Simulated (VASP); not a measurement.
# Ta3Sn5O14 (a cell with a defect) (Stannomicrolite) in VASP: single point with PBE

Aim: the single point of Ta3Sn5O14 (a cell with a defect) (Stannomicrolite) with PBE.

Program: VASP 6.6.1. These are calculated values, not measurements. Logs are shortened: lines on timing, memory, paths and dates and some standing lists are left out, and cuts for length are marked.

## Step 1: Starting point

The cell holds a defect, 22 atoms: a = 7.403 Å, b = 7.403 Å, c = 7.403 Å, α = 60.00°, β = 60.00°, γ = 60.00°.

## Step 2: Single point, PBE

INCAR reads:

```
PREC     = Accurate       # precision mode
ENCUT    = 520            # plane-wave cutoff, eV
EDIFF    = 1E-6           # SCF threshold, eV
ISMEAR   = -1             # smearing method
SIGMA    = 0.01           # smearing width, eV
LREAL    = Auto         
LASPH    = T              # aspherical terms in the spheres
NELM     = 100            # most SCF steps
ALGO     = Fast           # electronic algorithm
ISIF     = 2              # what is computed and relaxed
LWAVE    = F              # write WAVECAR
LCHARG   = F              # write CHGCAR
GGA      = PE             # functional
NBANDS   = 110            # bands
NELECT   = 188.0
```

KPOINTS reads:

```
Automatic mesh
0
Gamma
  3 3 3
```

POSCAR reads:

```
Ta3Sn5O14
1.0
    0.0000000000      5.2350000000      5.2350000000
    5.2350000000      0.0000000000      5.2350000000
    5.2350000000      5.2350000000      0.0000000000
Sn Ta O
5 3 14
Direct
    0.1250000000      0.1250000000      0.1250000000
    0.6250000000      0.6250000000      0.6250000000
    0.1250000000      0.6250000000      0.6250000000
    0.6250000000      0.6250000000      0.1250000000
    0.6250000000      0.1250000000      0.6250000000
    0.6250000000      0.1250000000      0.1250000000
    0.1250000000      0.1250000000      0.6250000000
    0.1250000000      0.6250000000      0.1250000000
    0.5013360024      0.5013360024      0.5013360024
    0.7486639976      0.7486639976      0.7486639976
    0.7983116846      0.1959574882      0.1959574882
    0.4415951264      0.0578679134      0.4415951264
    0.1921320866      0.8084048736      0.8084048736
    0.0540425118      0.4516883154      0.0540425118
    0.1959574882      0.7983116846      0.1959574882
    0.4415951264      0.4415951264      0.0578679134
    0.8084048736      0.1921320866      0.8084048736
    0.0540425118      0.0540425118      0.4516883154
    0.4516883154      0.0540425118      0.0540425118
    0.1959574882      0.1959574882      0.7983116846
    0.0578679134      0.4415951264      0.4415951264
    0.8084048736      0.8084048736      0.1921320866
```

Potentials or basis: VASP PAW PBE potentials, release 64 (Sn_d, Ta_pv, O).

On the command line:

```bash
$ cat potpaw_PBE.64/Sn_d/POTCAR potpaw_PBE.64/Ta_pv/POTCAR potpaw_PBE.64/O/POTCAR > POTCAR
$ mpirun -np 1 vasp_std > vasp.out
```

OUTCAR:

```text
PREC = Accurate
   ENCUT = 520
   EDIFF = 1E-6
   ISMEAR = -1
   LREAL = Auto
   LASPH = T
   NELM = 100
   ISIF = 2
   GGA = PE
   NELECT = 188.0

 ion  position               nearest neighbor table
   1  0.125  0.125  0.125-  11 2.03  14 2.03  15 2.03  18 2.03  19 2.03  20 2.03   3 3.70   5 3.70
                             3 3.70   4 3.70   4 3.70   5 3.70
   2  0.625  0.625  0.625-   9 2.24  10 2.24  12 2.66  13 2.66  16 2.66  17 2.66  21 2.66  22 2.66
                             5 3.70   3 3.70   4 3.70   4 3.70   5 3.70   3 3.70
   3  0.125  0.625  0.625-   9 2.28  10 2.28  14 2.63  15 2.63  18 2.63  20 2.63  13 2.67  21 2.67
                             2 3.70   1 3.70   4 3.70   1 3.70   5 3.70   2 3.70   4 3.70   5 3.70
   4  0.625  0.625  0.125-   9 2.28  10 2.28  11 2.63  14 2.63  15 2.63  19 2.63  16 2.67  22 2.67
                             2 3.70   2 3.70   3 3.70   5 3.70   1 3.70   5 3.70   1 3.70   3 3.70
   5  0.625  0.125  0.625-   9 2.28  10 2.28  11 2.63  18 2.63  19 2.63  20 2.63  17 2.67  12 2.67
                             2 3.70   1 3.70   4 3.70   2 3.70   3 3.70   4 3.70   1 3.70   3 3.70
   6  0.625  0.125  0.125-  11 1.96  19 1.96  16 1.98  17 1.98  12 1.98  22 1.98
   7  0.125  0.125  0.625-  18 1.96  20 1.96  17 1.98  12 1.98  13 1.98  21 1.98
   8  0.125  0.625  0.125-  14 1.96  15 1.96  13 1.98  16 1.98  21 1.98  22 1.98
   9  0.501  0.501  0.501-   2 2.24   3 2.28   4 2.28   5 2.28
  10  0.749  0.749  0.749-   2 2.24   3 2.28   4 2.28   5 2.28
  11  0.798  0.196  0.196-   6 1.96   1 2.03   5 2.63   4 2.63
  12  0.442  0.058  0.442-   6 1.98   7 1.98   2 2.66   5 2.67
  13  0.192  0.808  0.808-   8 1.98   7 1.98   2 2.66   3 2.67
  14  0.054  0.452  0.054-   8 1.96   1 2.03   4 2.63   3 2.63
  15  0.196  0.798  0.196-   8 1.96   1 2.03   4 2.63   3 2.63
  16  0.442  0.442  0.058-   6 1.98   8 1.98   2 2.66   4 2.67
  17  0.808  0.192  0.808-   6 1.98   7 1.98   2 2.66   5 2.67
  18  0.054  0.054  0.452-   7 1.96   1 2.03   5 2.63   3 2.63
  19  0.452  0.054  0.054-   6 1.96   1 2.03   5 2.63   4 2.63
  20  0.196  0.196  0.798-   7 1.96   1 2.03   5 2.63   3 2.63
  21  0.058  0.442  0.442-   8 1.98   7 1.98   2 2.66   3 2.67
  22  0.808  0.808  0.192-   6 1.98   8 1.98   2 2.66   4 2.67

  LATTYP: Found a face centered cubic cell.
 ALAT       =    10.4700000000

  Lattice vectors:

 A1 = (   0.0000000000,   5.2350000000,   5.2350000000)
 A2 = (   5.2350000000,   0.0000000000,   5.2350000000)
 A3 = (   5.2350000000,   5.2350000000,   0.0000000000)

Analysis of symmetry for initial positions (statically):
=====================================================================
 Subroutine PRICEL returns:
 Original cell was already a primitive cell.

 Routine SETGRP: Setting up the symmetry group for a
 face centered cubic supercell.

 Subroutine GETGRP returns: Found 12 space group operations
 (whereof  6 operations were pure point group operations)
[... 151 lines left out ...]
   NUPDOWN=      -1.0000    fix difference up-down
   EMIN   =  10.00;   EMAX   =-10.00  energy-range for DOS
   EFERMI =   0.00;   METHOD = LEGACY
   ISMEAR =    -1;   SIGMA  =   0.01  broadening in eV -4-tet -1-fermi 0-gaus
   EFERMI_NEDOS =   21; number of points for ismear=-14 and -15
   IALGO  =     68    algorithm
   IMIX   =      4    mixing-type and parameters
     AMIX     =   0.40;   BMIX     =  1.00
     AMIX_MAG =   1.60;   BMIX_MAG =  1.00
  volume/ion in A,a.u.               =      13.04        88.01
  Fermi-wavevector in a.u.,A,eV,Ry     =   1.421895  2.686991 27.508048  2.021784
  Thomas-Fermi vector in A             =   2.542656
   LORBIT       =      0    0 simple, 1 ext, 2 COOP (PROOUT), +10 PAW based schemes
   GGA     = PE    functional components
   LHFCALC =     F    Hartree Fock is set to
   AEXX    =    0.0000 exact exchange contribution
   IVDW    =     0    specifies the selected vdW correction
   LEPSILON=     F    determine dielectric tensor
   LRPA    =     F    only Hartree local field effects (RPA)
 non-spin polarized calculation
 RMM-DIIS sequential band-by-band and
  energy-cutoff  :      520.00
  volume of cell :      286.93
 maximum number of plane-waves:      7740
   NGX = 27   NGY = 27   NGZ = 27

 number of electron     188.0000025 magnetization

 Free energy of the ion-electron system (eV)
  ---------------------------------------------------
  ext. energy  EPLUGINS =         0.00000000
  ---------------------------------------------------
  free energy    TOTEN  =      -161.16219948 eV

  energy without entropy =     -161.16219948  energy(sigma->0) =     -161.16219948

 E-fermi :   6.9705     XC(G=0): -11.1133

 val. band max:        6.6992667631   @ k =   0.3333   0.3333  -0.3333
 cond. band min:       8.2311642214   @ k =   0.3333   0.3333   0.0000
 fundamental gap:      1.5318974583
 Fermi energy:         6.9704907844

 k-point     1 :       0.0000    0.0000    0.0000
  band No.  band energies     occupation
      1     -29.6032      2.00000
      2     -29.5585      2.00000
      3     -29.5585      2.00000
      4     -29.4594      2.00000
      5     -29.4509      2.00000
      6     -29.4509      2.00000
[... 643 lines left out ...]
    105      10.1009      0.00000
    106      10.3036      0.00000
 [bands above 106 left out]

------------------------ aborting loop because EDIFF is reached ----------------------------------------

  FORCE on cell =-STRESS in cart. coord.  units (eV):
  Direction    XX          YY          ZZ          XY          YZ          ZX
  --------------------------------------------------------------------------------------
  -------------------------------------------------------------------------------------
  Total       35.9459789     35.9459789     35.9459789      0.1292575      0.1292575      0.1292575
  in kB      200.7154688    200.7154688    200.7154688      0.7217492      0.7217492      0.7217492
  external PRESSURE =     200.7154688 kB  Pullay stress =       0.0000000 kB

 VOLUME and BASIS-vectors are now :
 -----------------------------------------------------------------------------
  energy-cutoff  :      520.00
  volume of cell :      286.93
      direct lattice vectors                 reciprocal lattice vectors
     0.000000000  5.235000000  5.235000000    -0.095510984  0.095510984  0.095510984
     5.235000000  0.000000000  5.235000000     0.095510984 -0.095510984  0.095510984
     5.235000000  5.235000000  0.000000000     0.095510984  0.095510984 -0.095510984

 POSITION                                       TOTAL-FORCE (eV/Angst)
 -----------------------------------------------------------------------------------
      1.30875      1.30875      1.30875         0.000000      0.000000      0.000000
      6.54375      6.54375      6.54375         0.000000      0.000000      0.000000
      6.54375      3.92625      3.92625         0.000000     -0.000000      0.000000
      3.92625      3.92625      6.54375         0.000000      0.000000      0.000000
      3.92625      6.54375      3.92625         0.000000      0.000000      0.000000
      1.30875      3.92625      3.92625         0.000000     -0.000000      0.000000
[... 14 lines left out ...]
      4.62350      2.61469      2.61469         0.044302     -0.002317     -0.002317
      5.23781      5.23781      8.46400         0.002317      0.002317     -0.044302
 -----------------------------------------------------------------------------------
    total drift:                                0.000000      0.000000      0.000000

  FREE ENERGIE OF THE ION-ELECTRON SYSTEM (eV)
  ---------------------------------------------------
  free  energy   TOTEN  =      -161.1621994849 eV

  energy  without entropy=     -161.1621994848  energy(sigma->0) =     -161.16219948
```

Run time: 6 min. Hardware: 1 thread of Intel Xeon 6975P-C (Granite Rapids), shared host; peak memory 0.48 GiB.

Results:

```yaml
Free_energy: -161.1622 eV
Largest_force: 0.054 eV/Å
Band_gap_on_the_k_mesh: 1.53 eV, indirect (least direct gap 1.54 eV)
```

Forces on the atoms (eV/Å):
```
Sn   0.000  0.000  0.000
Sn   0.000  0.000  0.000
Sn   0.000  0.000  0.000
Sn   0.000  0.000  0.000
Sn   0.000  0.000  0.000
Ta   0.000  0.000  0.000
Ta   0.000  0.000  0.000
Ta   0.000  0.000  0.000
O    0.003  0.003  0.003
O   -0.003 -0.003 -0.003
O    0.044  0.023  0.023
O   -0.002  0.044 -0.002
O   -0.044  0.002  0.002
O   -0.023 -0.044 -0.023
O    0.023  0.044  0.023
O   -0.002 -0.002  0.044
O    0.002 -0.044  0.002
O   -0.023 -0.023 -0.044
O   -0.044 -0.023 -0.023
O    0.023  0.023  0.044
O    0.044 -0.002 -0.002
O    0.002  0.002 -0.044
```

Caveat: the cell carries a net charge on a neutralising background, which shifts energy and pressure; the cell is charged against a uniform background, so pressure and absolute levels hang on convention; spin-orbit coupling is left out, which moves the levels of the heavy elements.
